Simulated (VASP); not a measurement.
# HfVF6 (Fm-3m) in VASP: a series of runs

One crystal, HfVF6, is run at these levels: r2SCAN; tasks: single point.

All numbers are computed with VASP 6.6.1; they aren't measurements. Logs are shortened: lines on timing, memory, paths and dates and some standing lists are left out, and cuts for length are marked.

## Step 1: The structure

Symmetry: Fm-3m, No. 225, cubic system. The conventional cell has a = 8.114 Å, b = 8.114 Å, c = 8.114 Å, α = 90.00°, β = 90.00°, γ = 90.00°. F (site symmetry 4mm) has 1 Hf at 1.99 Å and 1 V at 2.07 Å as nearest neighbours. V (site symmetry m-3m) is surrounded by 6 F at 2.07 Å. Hf (site symmetry m-3m) is surrounded by 6 F at 1.99 Å.

## Step 2: Single point, r2SCAN, collinear spin, twin_end start

POSCAR

```
HfVF6
1.0
    0.0000000000      4.0568678800      4.0568678800
    4.0568678800      0.0000000000      4.0568678800
    4.0568678800      4.0568678800      0.0000000000
F V Hf
6 1 1
Direct
    0.2449100000      0.2449100000      0.7550900000
    0.7550900000      0.7550900000      0.2449100000
    0.7550900000      0.2449100000      0.2449100000
    0.2449100000      0.7550900000      0.7550900000
    0.2449100000      0.7550900000      0.2449100000
    0.7550900000      0.2449100000      0.7550900000
    0.5000000000      0.5000000000      0.5000000000
    0.0000000000      0.0000000000      0.0000000000
```

INCAR.step1

```
SYSTEM = HfVF6
PREC = Accurate
ENCUT = 520
ISMEAR = -1
SIGMA = 0.1
LREAL = .False.
LASPH = .True.
NELM = 150
ISPIN = 2
MAGMOM = 0.01 0.01 0.01 0.01 0.01 0.01 2.49 0.02
LMAXMIX = 4
NBANDS = 46
GGA = PE
ALGO = Normal
EDIFF = 1E-4
LWAVE = .True.
LCHARG = .False.
```

INCAR.step2

```
SYSTEM = HfVF6
PREC = Accurate
ENCUT = 520
EDIFF = 1E-6
ISMEAR = -1
SIGMA = 0.1
LREAL = .False.
LASPH = .True.
NELM = 150
ALGO = Normal
ISIF = 2
LWAVE = .False.
LCHARG = .False.
ISPIN = 2
MAGMOM = 0.01 0.01 0.01 0.01 0.01 0.01 2.49 0.02
LORBIT = 11
LMAXMIX = 4
METAGGA = R2SCAN
LMIXTAU = .True.
NBANDS = 46
ISTART = 1
```

KPOINTS

```
Automatic mesh
0
Gamma
  5 5 5
  0 0 0
```

Potentials or basis: VASP PAW PBE potentials, release 64 (F, V_sv, Hf_pv).

Started as:

```
$ cat potpaw_PBE.64/F/POTCAR potpaw_PBE.64/V_sv/POTCAR potpaw_PBE.64/Hf_pv/POTCAR > POTCAR
$ cp INCAR.step1 INCAR
$ mpirun -np 1 vasp_std > vasp.out
$ cp INCAR.step2 INCAR
$ mpirun -np 1 vasp_std > vasp.out
```

OUTCAR:

```text
SYSTEM = HfVF6
   PREC = Accurate
   ENCUT = 520
   EDIFF = 1E-6
   ISMEAR = -1
   LREAL = .False.
   LASPH = .True.
   NELM = 150
   ISIF = 2
   ISPIN = 2
   LORBIT = 11
   METAGGA = R2SCAN
   ISTART = 1

 ion  position               nearest neighbor table
   1  0.245  0.245  0.755-   8 1.99   7 2.07
   2  0.755  0.755  0.245-   8 1.99   7 2.07
   3  0.755  0.245  0.245-   8 1.99   7 2.07
   4  0.245  0.755  0.755-   8 1.99   7 2.07
   5  0.245  0.755  0.245-   8 1.99   7 2.07
   6  0.755  0.245  0.755-   8 1.99   7 2.07
   7  0.500  0.500  0.500-   1 2.07   2 2.07   3 2.07   4 2.07   5 2.07   6 2.07
   8  0.000  0.000  0.000-   1 1.99   2 1.99   3 1.99   4 1.99   5 1.99   6 1.99

  LATTYP: Found a face centered cubic cell.
 ALAT       =     8.1137357600

  Lattice vectors:

 A1 = (   0.0000000000,   4.0568678800,   4.0568678800)
 A2 = (   4.0568678800,   0.0000000000,   4.0568678800)
 A3 = (   4.0568678800,   4.0568678800,   0.0000000000)

Analysis of symmetry for initial positions (statically):
=====================================================================
 Subroutine PRICEL returns:
 Original cell was already a primitive cell.

 Routine SETGRP: Setting up the symmetry group for a
 face centered cubic supercell.

 Subroutine GETGRP returns: Found 48 space group operations
 (whereof 48 operations were pure point group operations)
 out of a pool of 48 trial point group operations.

The static configuration has the point symmetry O_h .

Analysis of symmetry for dynamics (positions and initial velocities):
=====================================================================
 Subroutine PRICEL returns:
 Original cell was already a primitive cell.

 Routine SETGRP: Setting up the symmetry group for a
 face centered cubic supercell.

 Subroutine GETGRP returns: Found 48 space group operations
 (whereof 48 operations were pure point group operations)
 out of a pool of 48 trial point group operations.

The dynamic configuration has the point symmetry O_h .

Analysis of structural, dynamic, and magnetic symmetry:
=====================================================================
 Subroutine PRICEL returns:
 Original cell was already a primitive cell.

 Routine SETGRP: Setting up the symmetry group for a
 face centered cubic supercell.

 Subroutine GETGRP returns: Found 48 space group operations
 (whereof 48 operations were pure point group operations)
 out of a pool of 48 trial point group operations.

The overall configuration has the point symmetry O_h .

 Subroutine INISYM returns: Found 48 space group operations
 (whereof 48 operations are pure point group operations),
 and found     1 'primitive' translations

----------------------------------------------------------------------------------------

                                     Primitive cell

  volume of cell :     133.5373

  direct lattice vectors                    reciprocal lattice vectors
     0.000000000  4.056867880  4.056867880    -0.123247790  0.123247790  0.123247790
     4.056867880  0.000000000  4.056867880     0.123247790 -0.123247790  0.123247790
     4.056867880  4.056867880  0.000000000     0.123247790  0.123247790 -0.123247790

  length of vectors
     5.737277577  5.737277577  5.737277577     0.213471434  0.213471434  0.213471434

  position of ions in fractional coordinates (direct lattice)
     0.244910000  0.244910000  0.755090000
     0.755090000  0.755090000  0.244910000
     0.755090000  0.244910000  0.244910000
     0.244910000  0.755090000  0.755090000
     0.244910000  0.755090000  0.244910000
     0.755090000  0.244910000  0.755090000
     0.500000000  0.500000000  0.500000000
     0.000000000  0.000000000  0.000000000

  ion indices of the primitive-cell ions
   primitive index   ion index
                 1           1
                 2           2
[... 42 lines left out ...]
  0.400000  0.400000  0.000000      6.000000
 -0.400000  0.400000  0.000000     12.000000
 -0.400000  0.400000  0.200000     24.000000
   k-points           NKPTS =     10   k-points in BZ     NKDIM =     10   number of bands    NBANDS=     46
   number of dos      NEDOS =    301   number of ions     NIONS =      8
   total plane-waves  NPLWV = 110592
   dimension x,y,z NGX =    48 NGY =   48 NGZ =   48
   dimension x,y,z NGXF=    96 NGYF=   96 NGZF=   96
   ions per type =               6   1   1
   NGX,Y,Z   is equivalent  to a cutoff of  13.91, 13.91, 13.91 a.u.
   NGXF,Y,Z  is equivalent  to a cutoff of  27.82, 27.82, 27.82 a.u.
 SYSTEM =  HfVF6
   PREC   = accura    normal or accurate (medium, high low for compatibility)
   ISTART =      1    job   : 0-new  1-cont  2-samecut
   ICHARG =      0    charge: 1-file 2-atom 10-const
   ISPIN  =      2    spin polarized calculation?
   LNONCOLLINEAR =      F non collinear calculations
   LSORBIT =      F    spin-orbit coupling
   LASPH  =      T    aspherical Exc in radial PAW
   ENCUT  =  520.0 eV  38.22 Ry    6.18 a.u.  10.67 10.67 10.67*2*pi/ulx,y,z
   NELM   =    150;   NELMIN=  2; NELMDL=  0     # of ELM steps
   EDIFF  = 0.1E-05   stopping-criterion for ELM
   LREAL  =      F    real-space projection
   EDIFFG = 0.1E-04   stopping-criterion for IOM
   NSW    =      0    number of steps for IOM
   IBRION =     -1    ionic relax: 0-MD 1-quasi-New 2-CG
   NFREE  =      0    steps in history (QN), initial steepest desc. (CG)
   ISIF   =      2    stress and relaxation
   ISYM   =      2    0-nonsym 1-usesym 2-fastsym
   POTIM  = 0.5000    time-step for ionic-motion
   TEBEG  =    0.0;   TEEND  =   0.0 temperature during run
   PSTRESS=    0.0 pullay stress
   NELECT =      65.0000    total number of electrons
   NUPDOWN=      -1.0000    fix difference up-down
   EMIN   =  10.00;   EMAX   =-10.00  energy-range for DOS
   EFERMI =   0.00;   METHOD = LEGACY
   ISMEAR =    -1;   SIGMA  =   0.10  broadening in eV -4-tet -1-fermi 0-gaus
   EFERMI_NEDOS =   21; number of points for ismear=-14 and -15
   IALGO  =     38    algorithm
   IMIX   =      4    mixing-type and parameters
     AMIX     =   0.40;   BMIX     =  1.00
     AMIX_MAG =   1.60;   BMIX_MAG =  1.00
  volume/ion in A,a.u.               =      16.69       112.64
  Fermi-wavevector in a.u.,A,eV,Ry     =   1.287790  2.433570 22.563948  1.658403
  Thomas-Fermi vector in A             =   2.419783
   LORBIT       =     11    0 simple, 1 ext, 2 COOP (PROOUT), +10 PAW based schemes
   METAGGA = R2SCAN    functional components
   LHFCALC =     F    Hartree Fock is set to
   AEXX    =    0.0000 exact exchange contribution
   IVDW    =     0    specifies the selected vdW correction
   LEPSILON=     F    determine dielectric tensor
   LRPA    =     F    only Hartree local field effects (RPA)
 spin polarized calculation
  energy-cutoff  :      520.00
  volume of cell :      133.54
 maximum number of plane-waves:      3647
 NGX is ok and might be reduce to    48
   NGX = 21   NGY = 21   NGZ = 21

 number of electron      65.0000030 magnetization       2.9999968

 Free energy of the ion-electron system (eV)
  ---------------------------------------------------
  ext. energy  EPLUGINS =         0.00000000
  ---------------------------------------------------
  free energy    TOTEN  =      -107.62853645 eV

  energy without entropy =     -107.62853024  energy(sigma->0) =     -107.62853335

 E-fermi :   3.0416     XC(G=0):  -8.6507

 val. band max:        1.6913294590   @ k =  -0.4000   0.4000   0.0000
 cond. band min:       4.1483667234   @ k =   0.0000   0.0000   0.0000
 fundamental gap:      2.4570372644
 Fermi energy:         3.0416367562

 spin component 1

 k-point     1 :       0.0000    0.0000    0.0000
  band No.  band energies     occupation
      1     -65.2019      1.00000
      2     -38.1154      1.00000
      3     -38.1152      1.00000
      4     -38.1150      1.00000
      5     -32.6914      1.00000
      6     -32.6914      1.00000
[... 459 lines left out ...]
     43       8.4062      0.00000
     44       9.5583      0.00000
 Fermi energy:         3.0416367562

 spin component 2

 k-point     1 :       0.0000    0.0000    0.0000
  band No.  band energies     occupation
      1     -62.0434      1.00000
      2     -34.9085      1.00000
      3     -34.9084      1.00000
      4     -34.9083      1.00000
      5     -32.6566      1.00000
      6     -32.6566      1.00000
[... 459 lines left out ...]
     43       8.5782      0.00000
     44       9.6774      0.00000
 [bands above 44 left out]

------------------------ aborting loop because EDIFF is reached ----------------------------------------

  FORCE on cell =-STRESS in cart. coord.  units (eV):
  Direction    XX          YY          ZZ          XY          YZ          ZX
  --------------------------------------------------------------------------------------
  -------------------------------------------------------------------------------------
  Total       -0.0291683     -0.0291683     -0.0291683      0.0000000      0.0000000     -0.0000000
  in kB       -0.3499602     -0.3499602     -0.3499602      0.0000000      0.0000000     -0.0000000
  external PRESSURE =      -0.3499602 kB  Pullay stress =       0.0000000 kB

 VOLUME and BASIS-vectors are now :
 -----------------------------------------------------------------------------
  energy-cutoff  :      520.00
  volume of cell :      133.54
      direct lattice vectors                 reciprocal lattice vectors
     0.000000000  4.056867880  4.056867880    -0.123247790  0.123247790  0.123247790
     4.056867880  0.000000000  4.056867880     0.123247790 -0.123247790  0.123247790
     4.056867880  4.056867880  0.000000000     0.123247790  0.123247790 -0.123247790

 POSITION                                       TOTAL-FORCE (eV/Angst)
 -----------------------------------------------------------------------------------
      4.05687      4.05687      1.98714         0.000000      0.000000      0.094130
      4.05687      4.05687      6.12660         0.000000      0.000000     -0.094130
      1.98714      4.05687      4.05687         0.094130      0.000000      0.000000
      6.12660      4.05687      4.05687        -0.094130      0.000000      0.000000
      4.05687      1.98714      4.05687         0.000000      0.094130      0.000000
      4.05687      6.12660      4.05687         0.000000     -0.094130      0.000000
      4.05687      4.05687      4.05687         0.000000      0.000000      0.000000
      0.00000      0.00000      0.00000         0.000000      0.000000      0.000000
 -----------------------------------------------------------------------------------
    total drift:                                0.000000      0.000000      0.000000

  FREE ENERGIE OF THE ION-ELECTRON SYSTEM (eV)
  ---------------------------------------------------
  free  energy   TOTEN  =      -107.6285364493 eV

  energy  without entropy=     -107.6285302440  energy(sigma->0) =     -107.62853335

 total charge

# of ion       s       p       d       tot
------------------------------------------
    1        1.739   4.423   0.000   6.162
    2        1.739   4.423   0.000   6.162
    3        1.739   4.423   0.000   6.162
    4        1.739   4.423   0.000   6.162
    5        1.739   4.423   0.000   6.162
    6        1.739   4.423   0.000   6.162
    7        2.110   6.099   3.075  11.284
    8        0.314   6.691   1.420   8.425
--------------------------------------------------
tot         12.859  39.327   4.494  56.681

 magnetization (x)

# of ion       s       p       d       tot
------------------------------------------
    1       -0.000   0.005   0.000   0.005
    2       -0.000   0.005   0.000   0.005
    3       -0.000   0.005   0.000   0.005
    4       -0.000   0.005   0.000   0.005
    5       -0.000   0.005   0.000   0.005
    6       -0.000   0.005   0.000   0.005
    7        0.012   0.011   2.670   2.692
    8       -0.001  -0.001   0.042   0.040
--------------------------------------------------
tot          0.011   0.037   2.711   2.759
```

Run time: 8.1 min. Hardware: 1 thread of Intel Xeon Platinum 8375C at 2.90GHz (Ice Lake), shared host; peak memory 0.49 GiB.

What came out:

- Free energy: -107.6285 eV
- Pressure: 0.0 GPa
- Largest force: 0.094 eV/Å
- Band gap on the k mesh: 2.46 eV, indirect (least direct gap 2.58 eV)
- Net moment: 3.00 μB per cell
- Site moments: F +0.01; V +2.69; Hf +0.04 μB
- Valence electrons inside the program's atomic spheres: F 6.16; V 11.28; Hf 8.43

Forces in eV/Å, atoms in the order of the input:
```
F    0.000  0.000  0.094
F    0.000  0.000 -0.094
F    0.094  0.000  0.000
F   -0.094  0.000  0.000
F    0.000  0.094  0.000
F    0.000 -0.094  0.000
V    0.000  0.000  0.000
Hf   0.000  0.000  0.000
```

Caveat: the PAW data sets were made with another functional, which shifts forces and pressure a little; spin-orbit coupling is left out, which moves the levels of the heavy elements; an odd mesh through Γ misses points on the zone boundary, where band edges often lie. r2SCAN opens gaps a little over a GGA but as a rule still falls short of measured ones.

## Step 3: Single point, r2SCAN

POSCAR is that of step 2.

INCAR.step1

```
SYSTEM = HfVF6
PREC = Accurate
ENCUT = 520
ISMEAR = -1
SIGMA = 0.1
LREAL = .False.
LASPH = .True.
NELM = 100
NBANDS = 42
GGA = PE
ALGO = Normal
EDIFF = 1E-4
LWAVE = .True.
LCHARG = .False.
```

INCAR.step2

```
SYSTEM = HfVF6
PREC = Accurate
ENCUT = 520
EDIFF = 1E-6
ISMEAR = -1
SIGMA = 0.1
LREAL = .False.
LASPH = .True.
NELM = 100
ALGO = Normal
ISIF = 2
LWAVE = .False.
LCHARG = .True.
METAGGA = R2SCAN
LMIXTAU = .True.
LELF = .True.
LVHAR = .True.
NBANDS = 42
ISTART = 1
```

KPOINTS is that of step 2.

Potentials or basis: VASP PAW PBE potentials, release 64 (F, V_sv, Hf_pv).

Started as:

```
$ cat potpaw_PBE.64/F/POTCAR potpaw_PBE.64/V_sv/POTCAR potpaw_PBE.64/Hf_pv/POTCAR > POTCAR
$ cp INCAR.step1 INCAR
$ mpirun -np 1 vasp_std > vasp.out
$ cp INCAR.step2 INCAR
$ mpirun -np 1 vasp_std > vasp.out
```

OUTCAR:

```text
SYSTEM = HfVF6
   PREC = Accurate
   ENCUT = 520
   EDIFF = 1E-6
   ISMEAR = -1
   LREAL = .False.
   LASPH = .True.
   NELM = 100
   ISIF = 2
   METAGGA = R2SCAN
   ISTART = 1

 ion  position               nearest neighbor table
   1  0.245  0.245  0.755-   8 1.99   7 2.07
   2  0.755  0.755  0.245-   8 1.99   7 2.07
   3  0.755  0.245  0.245-   8 1.99   7 2.07
   4  0.245  0.755  0.755-   8 1.99   7 2.07
   5  0.245  0.755  0.245-   8 1.99   7 2.07
   6  0.755  0.245  0.755-   8 1.99   7 2.07
   7  0.500  0.500  0.500-   1 2.07   2 2.07   3 2.07   4 2.07   5 2.07   6 2.07
   8  0.000  0.000  0.000-   1 1.99   2 1.99   3 1.99   4 1.99   5 1.99   6 1.99

[... 645 lines left out ...]
  in kB      -12.0921610    -12.0921610    -12.0921610      0.0000000      0.0000000      0.0000000
  external PRESSURE =     -12.0921610 kB  Pullay stress =       0.0000000 kB

 VOLUME and BASIS-vectors are now :
 -----------------------------------------------------------------------------
  energy-cutoff  :      520.00
  volume of cell :      133.54
      direct lattice vectors                 reciprocal lattice vectors
     0.000000000  4.056867880  4.056867880    -0.123247790  0.123247790  0.123247790
     4.056867880  0.000000000  4.056867880     0.123247790 -0.123247790  0.123247790
     4.056867880  4.056867880  0.000000000     0.123247790  0.123247790 -0.123247790

 POSITION                                       TOTAL-FORCE (eV/Angst)
 -----------------------------------------------------------------------------------
      4.05687      4.05687      1.98714        -0.000000      0.000000      0.594265
      4.05687      4.05687      6.12660        -0.000000      0.000000     -0.594265
      1.98714      4.05687      4.05687         0.594265      0.000000      0.000000
      6.12660      4.05687      4.05687        -0.594265      0.000000      0.000000
      4.05687      1.98714      4.05687        -0.000000      0.594265      0.000000
      4.05687      6.12660      4.05687        -0.000000     -0.594265      0.000000
      4.05687      4.05687      4.05687        -0.000000      0.000000      0.000000
      0.00000      0.00000      0.00000        -0.000000     -0.000000      0.000000
 -----------------------------------------------------------------------------------
    total drift:                                0.000000      0.000000      0.000000

  FREE ENERGIE OF THE ION-ELECTRON SYSTEM (eV)
  ---------------------------------------------------
  free  energy   TOTEN  =      -105.0164209933 eV

  energy  without entropy=     -104.6589727481  energy(sigma->0) =     -104.83769687
```

OUTCAR.step1:

```text
SYSTEM = HfVF6
   PREC = Accurate
   ENCUT = 520
   ISMEAR = -1
   LREAL = .False.
   LASPH = .True.
[... 678 lines left out ...]
      4.05687      6.12660      4.05687         0.000000     -0.827501      0.000000
      4.05687      4.05687      4.05687         0.000000     -0.000000     -0.000000
      0.00000      0.00000      0.00000         0.000000      0.000000     -0.000000
 -----------------------------------------------------------------------------------
    total drift:                                0.000000      0.000000      0.000000

  FREE ENERGIE OF THE ION-ELECTRON SYSTEM (eV)
  ---------------------------------------------------
  free  energy   TOTEN  =       -54.9396955941 eV

  energy  without entropy=      -54.5878208133  energy(sigma->0) =      -54.76375820
```

It took 4 min on 1 thread of Intel Xeon Platinum 8375C at 2.90GHz (Ice Lake), shared host; peak memory 0.37 GiB.

Results:

```yaml
Free_energy: -105.0164 eV
Pressure: -1.2 GPa
Largest_force: 0.594 eV/Å
Band_gap_on_the_k_mesh: none (metal or under the smearing width)
```

Forces in eV/Å, atoms in the order of the input:
```
F    0.000  0.000  0.594
F    0.000  0.000 -0.594
F    0.594  0.000  0.000
F   -0.594  0.000  0.000
F    0.000  0.594  0.000
F    0.000 -0.594  0.000
V    0.000  0.000  0.000
Hf   0.000  0.000  0.000
```

Levels at points of the mesh, in eV from the Fermi level:
```
           k point  band 28  band 29  band 30  band 31  band 32  band 33  band 34  band 35  band 36  band 37
(0.00, 0.00, 0.00)    -7.60    -7.04    -7.04    -7.04    -0.27    -0.27    -0.27     1.38     1.62     1.62
```

Caveat: the PAW data sets were made with another functional, which shifts forces and pressure a little; an odd number of electrons without spin polarisation forces a metal; a magnetic or distorted state may lie lower; the run has no spin polarisation; semilocal functionals often make such compounds metallic where correlation or magnetic order opens a gap, which also shifts bond lengths.
